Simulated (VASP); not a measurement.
# Which magnetic order does Fe2O3 (Hematite) take?, part 2 of 2

Wanted: the lowest of several collinear orders of Fe2O3 (Hematite). The start is a cell from a database of measured crystal structures.

VASP 6.6.1, plane waves and PAW; the level of theory is named at each step.

So far, largest spin moment in the PAW sphere (μB): step 2 (magnetic order, start order fm, signs ++++) 4.49; step 3 (magnetic order, start order AFM 1, signs ++--) 4.43; step 4 (magnetic order, start order AFM 2, signs +-+-) 4.39; step 5 (magnetic order, start order AFM 3, signs +--+) 4.45; step 6 (magnetic order, start order ferri 4, signs +++-) 4.49.

## Step 8: No spin polarisation (continued)

This run has no spin polarisation, although Fe can carry a moment. The gap is under twice the smearing width, so the edge states are partly filled and the run can't tell a small gap from a semimetal.

This step gave:

```yaml
free_energy_toten: -87.9963 eV
energy_at_zero_smearing: -87.9944 eV
fermi_energy: 2.241 eV
gap_on_the_k_mesh: 0.09650 eV
least_direct_gap_on_the_k_mesh: 0.09650 eV
```

Force by atom:

```
atom  x (eV/Å)  y (eV/Å)  z (eV/Å)   size
 Fe1     0.000     0.000    -0.508  0.508
 Fe2     0.000     0.000     0.508  0.508
 Fe3     0.000     0.000     0.508  0.508
 Fe4     0.000     0.000    -0.508  0.508
  O5     0.163     0.282     0.000  0.325
  O6     0.163    -0.282     0.000  0.325
  O7    -0.325     0.000     0.000  0.325
  O8    -0.163    -0.282     0.000  0.325
  O9    -0.163     0.282     0.000  0.325
 O10     0.325     0.000     0.000  0.325
```

Energy at zero smearing: -87.99436 eV.

## Step 9: Summary

This step: collinear magnetic orders, r2SCAN, DFT+U (Fe d 5 eV); plane waves and PAW (VASP 6.6.1).

No new run; the numbers come from the runs before.

This step gave:

```yaml
mean_moment_in_the_lowest_run: 4.387 μB
nearest_neighbour_exchange: -63.60 meV
```

Orders, by row:

```
  order  signs  energy above the lowest (meV/magnetic atom)  total moment (μB)  mean moment on carriers (μB)  gap on the mesh (eV)  signs at the end, of the atoms given a moment
     fm   ++++                                        154.3                 20                         4.493                 2.583                                           ++++
  afm 1   ++--                                         70.9                  0                         4.429                 3.087                                           ++--
  afm 2   +-+-                                            0                  0                         4.387                 3.448                                           +-+-
  afm 3   +--+                                        98.04                  0                         4.451                  3.15                                           +--+
ferri 4   +++-                                        80.37                 10                         4.439                  2.97                                           +++-
     nm                                                3854                  0                             0                0.0965                                              -
```

E = E0 - sum over pairs, each once, of J e_i.e_j with unit vectors; J > 0 favours parallel moments; fitted to the orders that kept their signs. Exchange, by row:

```
 pair  distance in the start cell (Å)  J (meV)
Fe-Fe                             2.9   -63.59
Fe-Fe                            2.97    2.437
```

## Step 10: Magnetic order, other settings: ISYM = 0

This step: r2SCAN, DFT+U (Fe d 5 eV), spin-polarised, from parallel moments; plane waves and PAW (Fe, O) (VASP 6.6.1).

The run is repeated with some settings moved, to see what they change.

Contents of INCAR:

```
SYSTEM = Fe2O3
PREC = Normal
ENCUT = 480
EDIFF = 1E-05
NELM = 120
ISMEAR = 0
SIGMA = 0.05
LREAL = .FALSE.
ALGO = Normal
METAGGA = R2SCAN
LASPH = .TRUE.
NBANDS = 49
ISPIN = 2
MAGMOM = 3 3 3 3 0 0 0 0 0 0
LDAU = .TRUE.
LDAUTYPE = 2
LDAUL = 2 -1
LDAUU = 5 0
LDAUJ = 0 0
LDAUPRINT = 1
LMAXMIX = 4
LORBIT = 11
LWAVE = .FALSE.
LCHARG = .FALSE.
KPAR = 2
ISYM = 0
```

Contents of POSCAR:

```
Fe2O3
1.0
    2.5190000000      1.4543453281      4.5906666667
   -2.5190000000      1.4543453281      4.5906666667
    0.0000000000     -2.9086906562      4.5906666667
Fe O
4 6
Direct
    0.3553000000      0.3553000000      0.3553000000
    0.1447000000      0.1447000000      0.1447000000
    0.6447000000      0.6447000000      0.6447000000
    0.8553000000      0.8553000000      0.8553000000
    0.5559000000      0.2500000000      0.9441000000
    0.2500000000      0.9441000000      0.5559000000
    0.9441000000      0.5559000000      0.2500000000
    0.4441000000      0.7500000000      0.0559000000
    0.7500000000      0.0559000000      0.4441000000
    0.0559000000      0.4441000000      0.7500000000
```

Contents of KPOINTS:

```
Automatic mesh
0
Gamma
4 4 4
0 0 0
```

The projector-augmented-wave data sets are Fe and O (PBE family, release 64).

Command:

```sh
mpirun -np 2 vasp_std
```

It took 11 min on 2 MPI ranks of AMD EPYC 7R43, shared host; peak memory 0.62 GiB; 22 min of CPU time.

ISYM = 0 switches symmetry off, which costs time and should not change a single point.

Numbers from this step:

* electronic cycles: 17
* free energy (TOTEN): -102.7930 eV
* Fermi energy: 3.471 eV
* moment of the cell, from the last line of the log: 20 μB
* gap on the k-mesh: 2.584 eV
* least direct gap on the k-mesh: 2.746 eV

Spin moment in the PAW sphere by atom:

```
atom  spin moment in the PAW sphere (μB)
 Fe1                                4.49
 Fe2                                4.49
 Fe3                                4.49
 Fe4                                4.49
  O5                                0.31
  O6                                0.31
  O7                                0.31
  O8                                0.31
  O9                                0.31
 O10                                0.31
```

Force by atom:

```
atom  x (eV/Å)  y (eV/Å)  z (eV/Å)   size
 Fe1     0.000     0.000    -0.500  0.500
 Fe2     0.000     0.000     0.500  0.500
 Fe3     0.000     0.000     0.500  0.500
 Fe4     0.000     0.000    -0.500  0.500
  O5    -0.117    -0.203     0.000  0.234
  O6    -0.117     0.203     0.000  0.234
  O7     0.234     0.000     0.000  0.234
  O8     0.117     0.203     0.000  0.234
  O9     0.117    -0.203     0.000  0.234
 O10    -0.234     0.000     0.000  0.234
```

Settings moved on purpose: ISYM = 0.

Against the run that it repeats, EDIFF and AMIX also differ.

The two runs compared:

```
                    quantity  this run  the run it repeats  difference
energy at zero smearing (eV)   -102.79             -102.79      8.8e-5
    free energy (TOTEN) (eV)   -102.79             -102.79      8.8e-5
           Fermi energy (eV)    3.4714              3.4719     -5.0e-4
      gap on the k-mesh (eV)    2.5838              2.5831      7.0e-4
           electronic cycles        17                  20          -3
```

The energy stays within 0.1 meV an atom.

## Step 11: Summary of results

```
mean moment in the lowest run : 4.39 μB
nearest-neighbour exchange    : -63.6 meV
```

In words: The lowest run started as afm 2 and holds 4.39 μB on average over the atoms that were given a moment; the next state, from afm 1, lies 70.9 meV a magnetic atom higher. It ends with the signs +-+- and a net moment of 0.00 μB a cell: opposed moments that cancel. The cell was not relaxed for each state; their pressures run from -2.5 to 0.4 GPa, which can move the order. The fit leaves 40.58 meV a magnetic atom unexplained; farther shells are lumped into these constants. Only these collinear orders were tried, and their comparison leaves spin-orbit coupling out.

[Lines on the potential files, build, host, timing and source positions are cut from VASP's logs without a mark.]

[Logs are printed without paths, hosts, clocks, repeated set-up lines and the standing remarks that a program may print on its own settings, such as how far it seeks lower states.]

[Hosts, paths, dates, database ids (printed as entryN), source tags and the programs' standing remarks are cut or masked in the printed files.]

[Runs that stopped without an error message from VASP are left out.]

[In band tables of VASP the shares of atoms and orbitals are scaled to a sum of 1 inside the atoms' spheres.]
